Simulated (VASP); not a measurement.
# CdO (Monteponite): structure and properties in VASP, part 3 of 3

Aim: relax CdO (Monteponite) with PBEsol, compute its properties on that cell and hold them against experiment. Left out of this account: 1 further run (relaxation: a spoilt try). The start is a cell from a database of measured crystal structures.

VASP 6.6.1; PBEsol; plane waves and PAW (Cd, O).

So far. Step 3 (Single point with fields (PBEsol)): In this run the pressure is -0.02 GPa, small enough to go on. Step 4 (Bands along the symmetry lines (PBEsol)): There is no gap at this level. The relaxed cell has a = 4.707 Å (conventional setting).

## 5. Density of states (PBEsol)

A density of states needs more k-points than a total energy; ISMEAR = -5 takes tetrahedra, and LORBIT projects the states on the PAW spheres. The mesh is finer than in the run before.

The input, INCAR:

```
SYSTEM = CdO
PREC = Accurate
ENCUT = 520
EDIFF = 1E-06
NELM = 100
ISMEAR = -5
SIGMA = 0.05
LREAL = .FALSE.
ALGO = Normal
GGA = PS
NBANDS = 21
LORBIT = 11
LWAVE = .FALSE.
LCHARG = .FALSE.
KPAR = 2
NEDOS = 2001
```

The input, POSCAR:

```
CdO
1.0
    0.0000000000      2.3535824976      2.3535824976
    2.3535824976      0.0000000000      2.3535824976
    2.3535824976      2.3535824976      0.0000000000
Cd O
1 1
Direct
    0.0000000000      0.0000000000      0.0000000000
    0.5000000000      0.5000000000      0.5000000000
```

The input, KPOINTS:

```
Automatic mesh
0
Gamma
12 12 12
0 0 0
```

Potentials, in the order of the species: Cd and O (PBE family, release 64).

On the command line:

```bash
> mpirun -np 2 vasp_std
```

The program printed:

```text
[... set-up lines as in an earlier step ...]
 entering main loop
       N       E                     dE             d eps       ncg     rms          rms(c)
DAV:   1     0.124700274166E+03    0.12470E+03   -0.98991E+03  3256   0.882E+02
DAV:   2    -0.571585177096E+01   -0.13042E+03   -0.11815E+03  3374   0.247E+02
DAV:   3    -0.100638346414E+02   -0.43480E+01   -0.43284E+01  3562   0.481E+01
DAV:   4    -0.100751404070E+02   -0.11306E-01   -0.11305E-01  3382   0.252E+00
DAV:   5    -0.100751655038E+02   -0.25097E-04   -0.25097E-04  3528   0.106E-01    0.988E+00
DAV:   6    -0.858490301302E+01    0.14903E+01   -0.24709E+00  4093   0.272E+01    0.923E+00
DAV:   7    -0.852945961501E+01    0.55443E-01   -0.46052E-01  3324   0.527E+00    0.459E+00
DAV:   8    -0.850632182059E+01    0.23138E-01   -0.87790E-02  3359   0.203E+00    0.747E-01
DAV:   9    -0.850391544922E+01    0.24064E-02   -0.33322E-03  3701   0.571E-01    0.132E-01
DAV:  10    -0.850390984710E+01    0.56021E-05   -0.70767E-04  3424   0.205E-01    0.578E-02
DAV:  11    -0.850392790505E+01   -0.18058E-04   -0.22684E-05  3394   0.491E-02    0.886E-03
DAV:  12    -0.850392610220E+01    0.18029E-05   -0.24239E-06  3432   0.215E-02    0.327E-03
DAV:  13    -0.850392608301E+01    0.19191E-07   -0.11631E-07  1767   0.249E-03
   1 F= -.85039261E+01 E0= -.85039261E+01  d E =0.000000E+00
 -----------------------------------------------------------------------------
|                                                                             |
|           W    W    AA    RRRRR   N    N  II  N    N   GGGG   !!!           |
|           W    W   A  A   R    R  NN   N  II  NN   N  G    G  !!!           |
|           W    W  A    A  R    R  N N  N  II  N N  N  G       !!!           |
|           W WW W  AAAAAA  RRRRR   N  N N  II  N  N N  G  GGG   !            |
|           WW  WW  A    A  R   R   N   NN  II  N   NN  G    G                |
|           W    W  A    A  R    R  N    N  II  N    N   GGGG   !!!           |
|                                                                             |
|     Tetrahedron method does not include variations of the Fermi             |
|     occupations, so forces and stress will be inaccurate. We suggest        |
|     using a different smearing scheme ISMEAR = 1 or 2 for metals in         |
|     relaxations.                                                            |
|                                                                             |
 -----------------------------------------------------------------------------
```

The job ended after 12 s (2 MPI ranks of AMD EPYC 9R45, shared host; peak memory 0.29 GiB).

From OUTCAR (step 5):

```text
   k-points           NKPTS =     72   k-points in BZ     NKDIM =     72   number of bands    NBANDS=     21

   NELECT =      18.0000    total number of electrons

 E-fermi :   1.8095

 k-point     1 :       0.0000    0.0000    0.0000
  band No.  band energies     occupation
    ...
      6      -4.5131      2.00000
      7       0.4941      2.00000
      8       0.4941      2.00000
      9       0.4941      2.00000
     10       1.2933      1.40318
     11      16.5946      0.00000
     12      18.6819      0.00000
     13      18.6819      0.00000
     14      18.6819      0.00000
     15      19.8242      0.00000
    ...

  Total       -0.0054455     -0.0054455     -0.0054455      0.0000000     -0.0000000      0.0000000
  in kB       -0.3346056     -0.3346056     -0.3346056      0.0000000     -0.0000000      0.0000000
  external PRESSURE =      -0.3346056 kB  Pullay stress =       0.0000000 kB

 POSITION                                       TOTAL-FORCE (eV/Angst)
 -----------------------------------------------------------------------------------
      0.00000      0.00000      0.00000        -0.000000      0.000000      0.000000
      2.35358      2.35358      2.35358         0.000000     -0.000000     -0.000000
 -----------------------------------------------------------------------------------
    total drift:                                0.000000      0.000000      0.000000

  FREE ENERGIE OF THE ION-ELECTRON SYSTEM (eV)
  ---------------------------------------------------
  free  energy   TOTEN  =        -8.5039260830 eV

  energy  without entropy=       -8.5039260830  energy(sigma->0) =       -8.50392608

[... 6 parts as in an earlier step ...]

[... 10 further parts left out ...]
```

With tetrahedra the forces and stress of a metal are not exact derivatives of the energy.

This step gave:

- SCF cycles: 13
- irreducible k-points: 72
- free energy (TOTEN): -8.504 eV
- Fermi energy: 1.810 eV
- pressure: -0.03346 GPa
- DOS at the Fermi level: 0.1024 states/eV/cell

The density of states has structure finer than the step of the table below, so its rows give means over 1 eV, whole bins alone (the curve runs from -12.0 to 7.92 eV). Peaks (eV: height): total -7.1: 10.5, -6.0: 13.3, -3.6: 3.65, -1.3: 2.26; O p -7.0: 0.590, -3.6: 1.23, -1.3: 1.37, 6.1: 0.246; Cd d -7.0: 8.61, -6.0: 12.8; Cd s -7.2: 0.0829, -3.4: 0.423, 6.1: 0.316, 7.2: 0.187; Cd p -6.8: 0.0531, -3.6: 0.118, -1.6: 0.0801, 4.5: 0.0637.

States under -12.0 eV and over 7.9 eV are left out. Table of density of states by energy, zero at the Fermi level; means over each step; values in states/eV/cell:

```tsv
energy (eV)	total	O p	Cd d	Cd s	Cd p
-9	0	0	0	0	0
-8	0.0383	0.00340	0.0248	0.00197	6.7e-5
-7	5.57	0.306	4.57	0.0388	0.0249
-6	4.40	0.0424	4.15	0.00139	0.00479
-5	0	0	0	0	0
-4	0.985	0.328	0.215	0.108	0.0328
-3	1.23	0.454	0.202	0.129	0.0416
-2	1.36	0.740	0.135	0.0199	0.0728
-1	1.75	1.05	0.216	0.0132	0.0525
0	0.674	0.415	0.113	0.00280	0.00737
1	0.0353	0.0107	2.8e-4	0.00756	9.9e-4
2	0.0838	0.0281	0.00128	0.0161	0.00337
3	0.169	0.0575	0.00322	0.0303	0.00951
4	0.473	0.121	0.00831	0.123	0.0318
5	0.705	0.157	0.00928	0.196	0.0605
6	0.528	0.132	0.00587	0.177	0.0354
7	0.433	0.114	0.00776	0.0971	0.0506
```

The finer mesh and the other smearing move the Fermi level by -0.07 eV from the 8×8×8 run, one measure of the sampling error in the zero of the bands above. Of the states within 0.3 eV of the Fermi level, the largest shares in the PAW spheres are O p 62 % and Cd d 17 %. The rest lies in smaller channels or between the spheres.

## 6. Zone-centre phonons (PBEsol)

Zone-centre modes test whether the atoms sit at a minimum within this cell. IBRION = 8 takes the force constants from linear response, which needs tightly converged orbitals.

The input, INCAR:

```
SYSTEM = CdO
PREC = Accurate
ENCUT = 520
EDIFF = 1E-08
NELM = 100
ISMEAR = 1
SIGMA = 0.2
LREAL = .FALSE.
ALGO = Normal
GGA = PS
NBANDS = 15
LORBIT = 11
LWAVE = .FALSE.
LCHARG = .FALSE.
KPAR = 2
IBRION = 8
ISIF = 2
```

POSCAR is that of step 5.

The input, KPOINTS:

```
Automatic mesh
0
Gamma
14 14 14
0 0 0
```

On the command line:

```bash
> mpirun -np 2 vasp_std
```

The program printed:

```text
[... set-up lines as in an earlier step ...]
 entering main loop
       N       E                     dE             d eps       ncg     rms          rms(c)
DAV:   1     0.114428393656E+03    0.11443E+03   -0.10535E+04  3240   0.123E+03
DAV:   2    -0.657467313449E+01   -0.12100E+03   -0.11166E+03  3554   0.299E+02
DAV:   3    -0.100652844633E+02   -0.34906E+01   -0.34853E+01  3701   0.564E+01
DAV:   4    -0.100735031712E+02   -0.82187E-02   -0.82186E-02  3813   0.271E+00
DAV:   5    -0.100735256828E+02   -0.22512E-04   -0.22512E-04  3883   0.127E-01    0.988E+00
DAV:   6    -0.857542335390E+01    0.14981E+01   -0.44339E+00  4264   0.381E+01    0.895E+00
DAV:   7    -0.852741233727E+01    0.48011E-01   -0.59503E-01  3232   0.778E+00    0.469E+00
DAV:   8    -0.850628461391E+01    0.21128E-01   -0.10844E-01  3211   0.297E+00    0.633E-01
DAV:   9    -0.850256926663E+01    0.37153E-02   -0.76622E-03  3561   0.906E-01    0.131E-01
DAV:  10    -0.850254004163E+01    0.29225E-04   -0.10584E-03  3337   0.323E-01    0.519E-02
DAV:  11    -0.850256393757E+01   -0.23896E-04   -0.45038E-05  3862   0.682E-02    0.124E-02
DAV:  12    -0.850256154660E+01    0.23910E-05   -0.63881E-06  3639   0.328E-02    0.347E-03
DAV:  13    -0.850256145411E+01    0.92490E-07   -0.32979E-07  3596   0.654E-03    0.120E-03
DAV:  14    -0.850256139256E+01    0.61555E-07   -0.71627E-08  3715   0.257E-03    0.477E-04
DAV:  15    -0.850256139132E+01    0.12374E-08   -0.24901E-09  1896   0.498E-04
   1 F= -.85025614E+01 E0= -.85035782E+01  d E =0.305033E-02
 Linear response reoptimize wavefunctions to high precision
DAV:   1    -0.850256139217E+01   -0.85151E-09   -0.25442E-10  2064   0.162E-04
DAV:   2    -0.850256139220E+01   -0.24556E-10   -0.13247E-11  1826   0.329E-05
 Linear response DOF=           2
 Linear response progress:
  Degree of freedom:   1/  2
       N       E                     dE             d eps       ncg     rms          rms(c)
RMM:   1    -0.428351163493E+00   -0.42835E+00   -0.20420E-01 11163   0.349E+00
RMM:   2    -0.427103694819E+00    0.12475E-02   -0.32909E-03 11101   0.433E-01    0.937E-02
RMM:   3    -0.426467839317E+00    0.63586E-03   -0.10476E-04 12281   0.747E-02    0.478E-02
RMM:   4    -0.425852688342E+00    0.61515E-03   -0.59943E-05 12064   0.576E-02    0.105E-02
RMM:   5    -0.425722937732E+00    0.12975E-03   -0.86522E-07 11182   0.899E-03    0.250E-03
RMM:   6    -0.425728211427E+00   -0.52737E-05   -0.12174E-07 12054   0.255E-03    0.509E-04
RMM:   7    -0.425731443600E+00   -0.32322E-05   -0.21245E-09 12432   0.563E-04    0.133E-04
RMM:   8    -0.425731307514E+00    0.13609E-06   -0.14254E-09 12568   0.986E-05    0.668E-05
RMM:   9    -0.425731111377E+00    0.19614E-06   -0.53220E-10 12698   0.527E-05    0.248E-05
RMM:  10    -0.425730940006E+00    0.17137E-06   -0.51010E-10 12547   0.363E-05    0.804E-06
RMM:  11    -0.425730963495E+00   -0.23488E-07   -0.33868E-10 12318   0.222E-05    0.332E-07
RMM:  12    -0.425730964342E+00   -0.84782E-09    0.33565E-10  8053   0.143E-05    0.161E-07
 first order change of Fermi-energy  -0.48556E-03
 force on displaced ion       1 direction 1 :  -3.475   0.000   0.000
 Linear response progress:
  Degree of freedom:   2/  2
       N       E                     dE             d eps       ncg     rms          rms(c)
RMM:   1    -0.357804304539E+00   -0.35780E+00    0.34489E-01 14286   0.356E+00
RMM:   2    -0.356399444744E+00    0.14049E-02   -0.20029E-03 11030   0.401E-01    0.911E-02
RMM:   3    -0.357208522887E+00   -0.80908E-03   -0.15298E-04 11003   0.866E-02    0.515E-02
RMM:   4    -0.358285919476E+00   -0.10774E-02   -0.15137E-04 11008   0.861E-02    0.129E-02
RMM:   5    -0.358265164618E+00    0.20755E-04   -0.33051E-06 11912   0.163E-02    0.213E-03
RMM:   6    -0.358260131315E+00    0.50333E-05   -0.40419E-08 12179   0.140E-03    0.136E-03
RMM:   7    -0.358256116401E+00    0.40149E-05   -0.10947E-08 11967   0.725E-04    0.125E-04
RMM:   8    -0.358255923356E+00    0.19305E-06   -0.45030E-09 12240   0.128E-04    0.506E-05
RMM:   9    -0.358255369749E+00    0.55361E-06   -0.36177E-09 12259   0.804E-05    0.153E-05
RMM:  10    -0.358255218852E+00    0.15090E-06   -0.36344E-09 11914   0.355E-05    0.637E-06
RMM:  11    -0.358255229045E+00   -0.10193E-07   -0.39456E-09 10321   0.190E-05    0.579E-07
RMM:  12    -0.358255229353E+00   -0.30846E-09   -0.41841E-09  5769   0.151E-05    0.216E-07
 first order change of Fermi-energy   0.19711E-02
 force on displaced ion       2 direction 1 :  -3.476   0.000   0.000
 Linear response finished
```

It took 94 s on 2 MPI ranks; peak memory 0.65 GiB.

Parts of OUTCAR (step 6):

```text
   k-points           NKPTS =    104   k-points in BZ     NKDIM =    104   number of bands    NBANDS=     15

   NELECT =      18.0000    total number of electrons

  Total       -0.0049100     -0.0049100     -0.0049100      0.0000000      0.0000000     -0.0000000
  in kB       -0.3016987     -0.3016987     -0.3016987      0.0000000      0.0000000     -0.0000000
  external PRESSURE =      -0.3016987 kB  Pullay stress =       0.0000000 kB

 POSITION                                       TOTAL-FORCE (eV/Angst)
 -----------------------------------------------------------------------------------
      0.00000      0.00000      0.00000         0.000000     -0.000000      0.000000
      2.35358      2.35358      2.35358        -0.000000      0.000000     -0.000000
 -----------------------------------------------------------------------------------
    total drift:                                0.000000      0.000000      0.000000

 Eigenvectors and eigenvalues of the dynamical matrix
 ----------------------------------------------------

   1 f  =    7.787795 THz    48.932162 2PiTHz  259.772895 cm-1    32.207720 meV
             X         Y         Z           dx          dy          dz
      0.000000  0.000000  0.000000     0.000000    0.352932    0.000000
      2.353582  2.353582  2.353582     0.000000   -0.935649    0.000000

   2 f  =    7.787795 THz    48.932162 2PiTHz  259.772895 cm-1    32.207720 meV
             X         Y         Z           dx          dy          dz
      0.000000  0.000000  0.000000    -0.352932    0.000000    0.000000
      2.353582  2.353582  2.353582     0.935649    0.000000    0.000000

   3 f  =    7.787795 THz    48.932162 2PiTHz  259.772895 cm-1    32.207720 meV
             X         Y         Z           dx          dy          dz
      0.000000  0.000000  0.000000     0.000000    0.000000   -0.352932
      2.353582  2.353582  2.353582     0.000000    0.000000    0.935649

   4 f/i=    0.000462 THz     0.002901 2PiTHz    0.015400 cm-1     0.001909 meV
             X         Y         Z           dx          dy          dz
      0.000000  0.000000  0.000000     0.935649    0.000000    0.000000
      2.353582  2.353582  2.353582     0.352932    0.000000    0.000000

   5 f/i=    0.000462 THz     0.002901 2PiTHz    0.015400 cm-1     0.001909 meV
             X         Y         Z           dx          dy          dz
      0.000000  0.000000  0.000000     0.000000    0.000000    0.935649
      2.353582  2.353582  2.353582     0.000000    0.000000    0.352932

   6 f/i=    0.000462 THz     0.002901 2PiTHz    0.015400 cm-1     0.001909 meV
             X         Y         Z           dx          dy          dz
      0.000000  0.000000  0.000000     0.000000   -0.935649    0.000000
      2.353582  2.353582  2.353582     0.000000   -0.352932    0.000000

 ELASTIC MODULI CONTR FROM IONIC RELAXATION (kBar)
 Direction    XX          YY          ZZ          XY          YZ          ZX
 --------------------------------------------------------------------------------
 XX           0.0000      0.0000      0.0000      0.0000      0.0000      0.0000
 YY           0.0000      0.0000      0.0000      0.0000      0.0000      0.0000
 ZZ           0.0000      0.0000      0.0000      0.0000      0.0000      0.0000
 XY           0.0000      0.0000      0.0000      0.0000      0.0000      0.0000
 YZ           0.0000      0.0000      0.0000      0.0000      0.0000      0.0000
 ZX           0.0000      0.0000      0.0000      0.0000      0.0000      0.0000
 --------------------------------------------------------------------------------

[... 6 parts as in an earlier step ...]

[... 4 further parts left out ...]
```

Energies printed during the response cycles are not total energies of the cell.

This step gave:

| Quantity | Value |
| --- | --- |
| bands | 15 |
| irreducible k-points | 104 |
| pressure of the cell | -0.03017 GPa |
| largest force of the cell | 0 eV/Å |
| Fermi energy | 1.885 eV |

The modes at Γ (shares of kinetic energy by element, %):

```tsv
mode	frequency (cm⁻¹)	symmetry	Cd %	O %
1	0.0	acoustic	88	12
2	0.0	acoustic	88	12
3	0.0	acoustic	88	12
4	259.8	T1u	12	88
5	259.8	T1u	12	88
6	259.8	T1u	12	88
```

Displacements in mode 6 (259.8 cm⁻¹), the largest set to 1:
```
Cd1  0.00  0.14  0.00
O2   0.00 -1.00  0.00
```

The three acoustic modes come out at zero, and all others are real. By the characters of their eigenvectors the optical modes sort into (cm⁻¹) infrared active: T1u 260.

## 7. Summary of results

| Property | Result |
| --- | --- |
| relaxed volume | 13.04 Å³/atom |
| relaxed conventional cell a, b, c | 4.707, 4.707, 4.707 Å |
| space group after relaxing, within 0.02 Å | Fm-3m (No. 225) |
| band gap | none, a metal |
| DOS at the Fermi level | 0.102 states/eV/cell |
| highest zone-centre mode | 260 cm⁻¹ |

In words: With PBEsol, CdO (Monteponite) relaxes to 13.04 Å³/atom in space group Fm-3m (held by the symmetry of the run) and comes out as a metal. Against the listed cell the volume lies +0.5 %. Bands along the symmetry lines (PBEsol): Of the bands kept, 1 crosses the Fermi level on this path. Zone-centre phonons (PBEsol): The highest mode in this list at Γ, 259.8 cm⁻¹, is mostly motion of O (88 % of the kinetic energy). Spin-orbit coupling is left out; it would split some degenerate bands. The k-sampling is coarse for a metal, so the Fermi level, pressures and the shape of the cell carry errors. Modes at Γ alone can't show that the crystal is stable at other wave vectors. No search among competing phases was made, and a listed structure need not be the one stable at ambient conditions. All values are for a static lattice at zero temperature.

Comparison with the measured values:

```
                            quantity  measured        PBEsol
infrared mode, zone-centre TO (cm⁻¹)       262  260 (-0.8 %)
```

Measured values from pmc:5244377 (2017).

**Verdict.** The infrared mode is off by -0.8 %: good agreement. The grades are ours: good and fair within 3 and 7 % for the infrared mode. Zero-point motion and thermal expansion are not in the computed infrared mode.

[Lines on the potential files, build, host, timing and source positions are cut from VASP's logs without a mark.]

[Logs are printed without paths, hosts, clocks, repeated set-up lines and the standing remarks that a program may print on its own settings, such as how far it seeks lower states.]

[Hosts, paths, dates, database ids (printed as entryN), source tags and the programs' standing remarks are cut or masked in the printed files.]

[A measured line is paired with the nearest computed mode of its activity, which favours agreement.]

[In band tables of VASP the shares of atoms and orbitals are scaled to a sum of 1 inside the atoms' spheres.]
